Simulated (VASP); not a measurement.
# Na3Hg2 (Na3Hg2 (P4_2/mnm)) (P4_2/mnm) in VASP: single point with r2SCAN

Aim: the single point of Na3Hg2 (Na3Hg2 (P4_2/mnm)) with r2SCAN.

Program: VASP 6.6.1. These are calculated values, not measurements. Logs are shortened: lines on timing, memory, paths and dates and some standing lists are left out, and cuts for length are marked.

**1. The cell of the first run**

It takes space group P4_2/mnm (No. 136, tetragonal). The conventional cell has a = 8.525 Å, b = 8.525 Å, c = 7.565 Å, α = 90.00°, β = 90.00°, γ = 90.00°. Na (site symmetry -4) has 4 Hg at 3.39 Å and 10 Na at 3.60 to 3.79 Å within 4.5 Å. Na (site symmetry m2m) has 6 Hg at 3.16 to 3.25 Å and 9 Na at 3.42 to 3.97 Å within 4.2 Å. Na (site symmetry m2m) has 6 Hg at 3.10 to 3.23 Å and 8 Na at 3.60 to 3.97 Å within 4.1 Å. Hg (site symmetry m) has 2 Hg at 2.93 to 3.03 Å and 8 Na at 3.10 to 3.39 Å within 3.9 Å.

**2. Single point, r2SCAN**

File POSCAR:

```
Na3Hg2
1.0
    8.5251602424      0.0000000000      0.0000000000
    0.0000000000      8.5251602424      0.0000000000
    0.0000000000      0.0000000000      7.5654309494
Na Hg
12 8
Direct
    0.5000000000      0.0000000000      0.7500000000
    0.5000000000      0.0000000000      0.2500000000
    0.0000000000      0.5000000000      0.7500000000
    0.0000000000      0.5000000000      0.2500000000
    0.8580786676      0.8580786676      0.0000000000
    0.6419213324      0.3580786676      0.5000000000
    0.3580786676      0.6419213324      0.5000000000
    0.1419213324      0.1419213324      0.0000000000
    0.2970412273      0.7029587727      0.0000000000
    0.7970412273      0.7970412273      0.5000000000
    0.2029587727      0.2029587727      0.5000000000
    0.7029587727      0.2970412273      0.0000000000
    0.6257317402      0.6257317402      0.8062452394
    0.3742682598      0.3742682598      0.8062452394
    0.1257317402      0.8742682598      0.3062452394
    0.8742682598      0.1257317402      0.3062452394
    0.6257317402      0.6257317402      0.1937547606
    0.8742682598      0.1257317402      0.6937547606
    0.1257317402      0.8742682598      0.6937547606
    0.3742682598      0.3742682598      0.1937547606
```

File INCAR.step1:

```
SYSTEM = Na3Hg2
PREC = Accurate
ENCUT = 520
ISMEAR = -1
SIGMA = 0.05
LREAL = Auto
LASPH = .TRUE.
NELM = 80
NBANDS = 106
GGA = PE
ALGO = Normal
EDIFF = 1E-4
LWAVE = .TRUE.
LCHARG = .FALSE.
KPAR = 4
```

File INCAR.step2:

```
SYSTEM = Na3Hg2
PREC = Accurate
ENCUT = 520
EDIFF = 1E-6
ISMEAR = -1
SIGMA = 0.05
LREAL = Auto
LASPH = .TRUE.
NELM = 80
ALGO = Normal
ISIF = 2
LWAVE = .FALSE.
LCHARG = .FALSE.
METAGGA = R2SCAN
LMIXTAU = .TRUE.
NBANDS = 106
ISTART = 1
KPAR = 4
```

File KPOINTS:

```
regular mesh
0
G
  5 5 5
  0 0 0
```

Potentials or basis: VASP PAW PBE potentials, release 64 (Na_pv, Hg).

The run is started by

```bash
cat potpaw_PBE.64/Na_pv/POTCAR potpaw_PBE.64/Hg/POTCAR > POTCAR
cp INCAR.step1 INCAR
mpirun -np 4 vasp_std > vasp.out
cp INCAR.step2 INCAR
mpirun -np 4 vasp_std > vasp.out
```

OUTCAR:

```text
SYSTEM = Na3Hg2
   PREC = Accurate
   ENCUT = 520
   EDIFF = 1E-6
   ISMEAR = -1
   LREAL = Auto
   LASPH = .TRUE.
   NELM = 80
   ISIF = 2
   METAGGA = R2SCAN
   ISTART = 1

 ion  position               nearest neighbor table
   1  0.500  0.000  0.750-
   2  0.500  0.000  0.250-
   3  0.000  0.500  0.750-
   4  0.000  0.500  0.250-
   5  0.858  0.858  0.000-  13 3.16  17 3.16  16 3.25  15 3.25  18 3.25  19 3.25
   6  0.642  0.358  0.500-  16 3.16  18 3.16  13 3.25  17 3.25  14 3.25  20 3.25
   7  0.358  0.642  0.500-  15 3.16  19 3.16  13 3.25  17 3.25  14 3.25  20 3.25
   8  0.142  0.142  0.000-  14 3.16  20 3.16  16 3.25  18 3.25  19 3.25  15 3.25
   9  0.297  0.703  0.000-  15 3.10  19 3.10  13 3.23  17 3.23  14 3.23  20 3.23
  10  0.797  0.797  0.500-  13 3.10  17 3.10  16 3.23  15 3.23  18 3.23  19 3.23
  11  0.203  0.203  0.500-  14 3.10  20 3.10  16 3.23  18 3.23  19 3.23  15 3.23
  12  0.703  0.297  0.000-  16 3.10  18 3.10  13 3.23  17 3.23  14 3.23  20 3.23
  13  0.626  0.626  0.806-  17 2.93  14 3.03  10 3.10   5 3.16   9 3.23  12 3.23   7 3.25   6 3.25

  14  0.374  0.374  0.806-  20 2.93  13 3.03  11 3.10   8 3.16   9 3.23  12 3.23   6 3.25   7 3.25

  15  0.126  0.874  0.306-  19 2.93  16 3.03   9 3.10   7 3.16  10 3.23  11 3.23   8 3.25   5 3.25

  16  0.874  0.126  0.306-  18 2.93  15 3.03  12 3.10   6 3.16  11 3.23  10 3.23   8 3.25   5 3.25

  17  0.626  0.626  0.194-  13 2.93  20 3.03  10 3.10   5 3.16   9 3.23  12 3.23   7 3.25   6 3.25

  18  0.874  0.126  0.694-  16 2.93  19 3.03  12 3.10   6 3.16  11 3.23  10 3.23   8 3.25   5 3.25

  19  0.126  0.874  0.694-  15 2.93  18 3.03   9 3.10   7 3.16  10 3.23  11 3.23   8 3.25   5 3.25

  20  0.374  0.374  0.194-  14 2.93  17 3.03  11 3.10   8 3.16   9 3.23  12 3.23   6 3.25   7 3.25

  LATTYP: Found a simple tetragonal cell.
 ALAT       =     8.5251602424
 C/A-ratio  =     0.8874238999

  Lattice vectors:

 A1 = (   8.5251602424,   0.0000000000,   0.0000000000)
 A2 = (   0.0000000000,   8.5251602424,   0.0000000000)
 A3 = (   0.0000000000,   0.0000000000,   7.5654309494)

Analysis of symmetry for initial positions (statically):
=====================================================================
 Subroutine PRICEL returns:
 Original cell was already a primitive cell.

 Routine SETGRP: Setting up the symmetry group for a
 simple tetragonal supercell.

 Subroutine GETGRP returns: Found 16 space group operations
 (whereof  8 operations were pure point group operations)
 out of a pool of 16 trial point group operations.

The static configuration has the point symmetry D_2h.
 The point group associated with its full space group is D_4h.

Analysis of symmetry for dynamics (positions and initial velocities):
=====================================================================
 Subroutine PRICEL returns:
 Original cell was already a primitive cell.

 Routine SETGRP: Setting up the symmetry group for a
 simple tetragonal supercell.

 Subroutine GETGRP returns: Found 16 space group operations
 (whereof  8 operations were pure point group operations)
 out of a pool of 16 trial point group operations.

The dynamic configuration has the point symmetry D_2h.
 The point group associated with its full space group is D_4h.

 Subroutine INISYM returns: Found 16 space group operations
 (whereof  8 operations are pure point group operations),
 and found     1 'primitive' translations

----------------------------------------------------------------------------------------

                                     Primitive cell

  volume of cell :     549.8431

  direct lattice vectors                    reciprocal lattice vectors
     8.525160242  0.000000000  0.000000000     0.117299848  0.000000000  0.000000000
     0.000000000  8.525160242  0.000000000     0.000000000  0.117299848  0.000000000
     0.000000000  0.000000000  7.565430949     0.000000000  0.000000000  0.132180177

  length of vectors
     8.525160242  8.525160242  7.565430949     0.117299848  0.117299848  0.132180177

  position of ions in fractional coordinates (direct lattice)
     0.500000000  0.000000000  0.750000000
     0.500000000  0.000000000  0.250000000
     0.000000000  0.500000000  0.750000000
     0.000000000  0.500000000  0.250000000
     0.858078668  0.858078668  0.000000000
     0.641921332  0.358078668  0.500000000
[... 12 lines left out ...]
     0.125731740  0.874268260  0.693754761
     0.374268260  0.374268260  0.193754761

  ion indices of the primitive-cell ions
   primitive index   ion index
                 1           1
                 2           2
                 3           3
                 4           4
                 5           5
                 6           6
[... 12 lines left out ...]
                19          19
                20          20

----------------------------------------------------------------------------------------

 KPOINTS: regular mesh

Automatic generation of k-mesh.
 Grid dimensions read from file:
 generate k-points for:    5    5    5

 Generating k-lattice:

  Cartesian coordinates                     Fractional coordinates (reciprocal lattice)
     0.023459970  0.000000000  0.000000000     0.200000000  0.000000000  0.000000000
     0.000000000  0.023459970  0.000000000     0.000000000  0.200000000  0.000000000
     0.000000000  0.000000000  0.026436035     0.000000000  0.000000000  0.200000000

  Length of vectors
     0.023459970  0.023459970  0.026436035

  Shift w.r.t. Gamma in fractional coordinates (k-lattice)
     0.000000000  0.000000000  0.000000000

 Subroutine IBZKPT returns following result:
 ===========================================

 Found     18 irreducible k-points:

 Following reciprocal coordinates:
            Coordinates               Weight
  0.000000  0.000000  0.000000      1.000000
  0.200000  0.000000  0.000000      4.000000
  0.400000  0.000000  0.000000      4.000000
  0.200000  0.200000  0.000000      4.000000
  0.400000  0.200000  0.000000      8.000000
  0.400000  0.400000  0.000000      4.000000
[... 10 lines left out ...]
  0.400000  0.200000  0.400000     16.000000
  0.400000  0.400000  0.400000      8.000000
   k-points           NKPTS =     18   k-points in BZ     NKDIM =     18   number of bands    NBANDS=    106
   number of dos      NEDOS =    301   number of ions     NIONS =     20
   total plane-waves  NPLWV = 229376
   dimension x,y,z NGX =    64 NGY =   64 NGZ =   56
   dimension x,y,z NGXF=   128 NGYF=  128 NGZF=  112
   ions per type =              12   8
   NGX,Y,Z   is equivalent  to a cutoff of  12.48, 12.48, 12.31 a.u.
   NGXF,Y,Z  is equivalent  to a cutoff of  24.96, 24.96, 24.61 a.u.
 SYSTEM =  Na3Hg2
   PREC   = accura    normal or accurate (medium, high low for compatibility)
   ISTART =      1    job   : 0-new  1-cont  2-samecut
   ICHARG =      0    charge: 1-file 2-atom 10-const
   ISPIN  =      1    spin polarized calculation?
   LNONCOLLINEAR =      F non collinear calculations
   LSORBIT =      F    spin-orbit coupling
   LASPH  =      T    aspherical Exc in radial PAW
   ENCUT  =  520.0 eV  38.22 Ry    6.18 a.u.  15.85 15.85 14.07*2*pi/ulx,y,z
   NELM   =     80;   NELMIN=  2; NELMDL=  0     # of ELM steps
   EDIFF  = 0.1E-05   stopping-criterion for ELM
   LREAL  =      T    real-space projection
   EDIFFG = 0.1E-04   stopping-criterion for IOM
   NSW    =      0    number of steps for IOM
   IBRION =     -1    ionic relax: 0-MD 1-quasi-New 2-CG
   NFREE  =      0    steps in history (QN), initial steepest desc. (CG)
   ISIF   =      2    stress and relaxation
   ISYM   =      2    0-nonsym 1-usesym 2-fastsym
   POTIM  = 0.5000    time-step for ionic-motion
   TEBEG  =    0.0;   TEEND  =   0.0 temperature during run
   PSTRESS=    0.0 pullay stress
   NELECT =     180.0000    total number of electrons
   NUPDOWN=      -1.0000    fix difference up-down
   EMIN   =  10.00;   EMAX   =-10.00  energy-range for DOS
   EFERMI =   0.00;   METHOD = LEGACY
   ISMEAR =    -1;   SIGMA  =   0.05  broadening in eV -4-tet -1-fermi 0-gaus
   EFERMI_NEDOS =   21; number of points for ismear=-14 and -15
   IALGO  =     38    algorithm
   IMIX   =      4    mixing-type and parameters
     AMIX     =   0.40;   BMIX     =  1.00
     AMIX_MAG =   1.60;   BMIX_MAG =  1.00
  volume/ion in A,a.u.               =      27.49       185.53
  Fermi-wavevector in a.u.,A,eV,Ry     =   1.128287  2.132152 17.320632  1.273031
  Thomas-Fermi vector in A             =   2.264976
   LORBIT       =      0    0 simple, 1 ext, 2 COOP (PROOUT), +10 PAW based schemes
   METAGGA = R2SCAN    functional components
   LHFCALC =     F    Hartree Fock is set to
   AEXX    =    0.0000 exact exchange contribution
   IVDW    =     0    specifies the selected vdW correction
   LEPSILON=     F    determine dielectric tensor
   LRPA    =     F    only Hartree local field effects (RPA)
 non-spin polarized calculation
  energy-cutoff  :      520.00
  volume of cell :      549.84
 maximum number of plane-waves:     14844
 NGX is ok and might be reduce to    64
   NGX = 31   NGY = 31   NGZ = 29

 number of electron     179.9999820 magnetization

 Free energy of the ion-electron system (eV)
  ---------------------------------------------------
  ext. energy  EPLUGINS =         0.00000000
  ---------------------------------------------------
  free energy    TOTEN  =      -442.30266352 eV

  energy without entropy =     -442.24231739  energy(sigma->0) =     -442.27249045

 E-fermi :   1.5471     XC(G=0):  -8.8542

 val. band max:        1.5234379367   @ k =   0.4000   0.2000   0.0000
 cond. band min:       1.5688604849   @ k =   0.4000   0.2000   0.2000
 fundamental gap:      0.0454225482
 Fermi energy:         1.5471343530

 k-point     1 :       0.0000    0.0000    0.0000
  band No.  band energies     occupation
      1     -24.4515      2.00000
      2     -24.4508      2.00000
      3     -24.4342      2.00000
      4     -24.4341      2.00000
      5     -24.4209      2.00000
      6     -24.4209      2.00000
[... 94 lines left out ...]
    101       4.3235      0.00000
    102       4.5604      0.00000

 k-point     2 :       0.2000    0.0000    0.0000
  band No.  band energies     occupation
      1     -24.4514      2.00000
      2     -24.4509      2.00000
      3     -24.4342      2.00000
      4     -24.4341      2.00000
      5     -24.4208      2.00000
      6     -24.4208      2.00000
[... 1669 lines left out ...]
    101       3.9386      0.00000
    102       4.3428      0.00000

 k-point    18 :       0.4000    0.4000    0.4000
  band No.  band energies     occupation
      1     -24.4453      2.00000
      2     -24.4453      2.00000
      3     -24.4400      2.00000
      4     -24.4400      2.00000
      5     -24.4200      2.00000
      6     -24.4200      2.00000
[... 94 lines left out ...]
    101       4.0541      0.00000
    102       4.2655      0.00000
 [bands above 102 left out]

------------------------ aborting loop because EDIFF is reached ----------------------------------------

  FORCE on cell =-STRESS in cart. coord.  units (eV):
  Direction    XX          YY          ZZ          XY          YZ          ZX
  --------------------------------------------------------------------------------------
  -------------------------------------------------------------------------------------
  Total       -0.0584864     -0.0584864      0.0107351     -0.0000000      0.0000000      0.0000000
  in kB       -0.1704225     -0.1704225      0.0312809     -0.0000000      0.0000000      0.0000000
  external PRESSURE =      -0.1031880 kB  Pullay stress =       0.0000000 kB

 VOLUME and BASIS-vectors are now :
 -----------------------------------------------------------------------------
  energy-cutoff  :      520.00
  volume of cell :      549.84
      direct lattice vectors                 reciprocal lattice vectors
     8.525160242  0.000000000  0.000000000     0.117299848  0.000000000  0.000000000
     0.000000000  8.525160242  0.000000000     0.000000000  0.117299848  0.000000000
     0.000000000  0.000000000  7.565430949     0.000000000  0.000000000  0.132180177

 POSITION                                       TOTAL-FORCE (eV/Angst)
 -----------------------------------------------------------------------------------
      4.26258      0.00000      5.67407         0.000000      0.000000      0.000000
      4.26258      0.00000      1.89136         0.000000      0.000000     -0.000000
      0.00000      4.26258      5.67407         0.000000      0.000000     -0.000000
      0.00000      4.26258      1.89136         0.000000      0.000000      0.000000
      7.31526      7.31526      0.00000         0.022328      0.022328      0.000000
      5.47248      3.05268      3.78272        -0.022328      0.022328      0.000000
[... 12 lines left out ...]
      1.07188      7.45328      5.24855         0.015311     -0.015311      0.031824
      3.19070      3.19070      1.46584        -0.015311     -0.015311      0.031824
 -----------------------------------------------------------------------------------
    total drift:                               -0.000000     -0.000000      0.000000

  FREE ENERGIE OF THE ION-ELECTRON SYSTEM (eV)
  ---------------------------------------------------
  free  energy   TOTEN  =      -442.3026635156 eV

  energy  without entropy=     -442.2423173907  energy(sigma->0) =     -442.27249045
```

Wall time 9.1 min (4 MPI ranks of Intel Xeon 6975P-C (Granite Rapids), shared host); peak memory 1 GiB.

Results:

```yaml
Free_energy: -442.3027 eV
Pressure: 0.0 GPa
Largest_force: 0.038 eV/Å
Band_gap_on_the_k_mesh: zero (band 90 reaches 1.90 eV, above the bottom of band 91 at 1.16 eV)
```

Forces on the atoms (eV/Å):
```
Na   0.000  0.000  0.000
Na   0.000  0.000  0.000
Na   0.000  0.000  0.000
Na   0.000  0.000  0.000
Na   0.022  0.022  0.000
Na  -0.022  0.022  0.000
Na   0.022 -0.022  0.000
Na  -0.022 -0.022  0.000
Na   0.000  0.000  0.000
Na   0.000  0.000  0.000
Na   0.000  0.000  0.000
Na   0.000  0.000  0.000
Hg   0.015  0.015 -0.032
Hg  -0.015 -0.015 -0.032
Hg   0.015 -0.015 -0.032
Hg  -0.015  0.015 -0.032
Hg   0.015  0.015  0.032
Hg  -0.015  0.015  0.032
Hg   0.015 -0.015  0.032
Hg  -0.015 -0.015  0.032
```

Caveat: the PAW data sets were made with another functional, which shifts forces and pressure a little; spin-orbit coupling is left out, which moves the levels of the heavy elements.
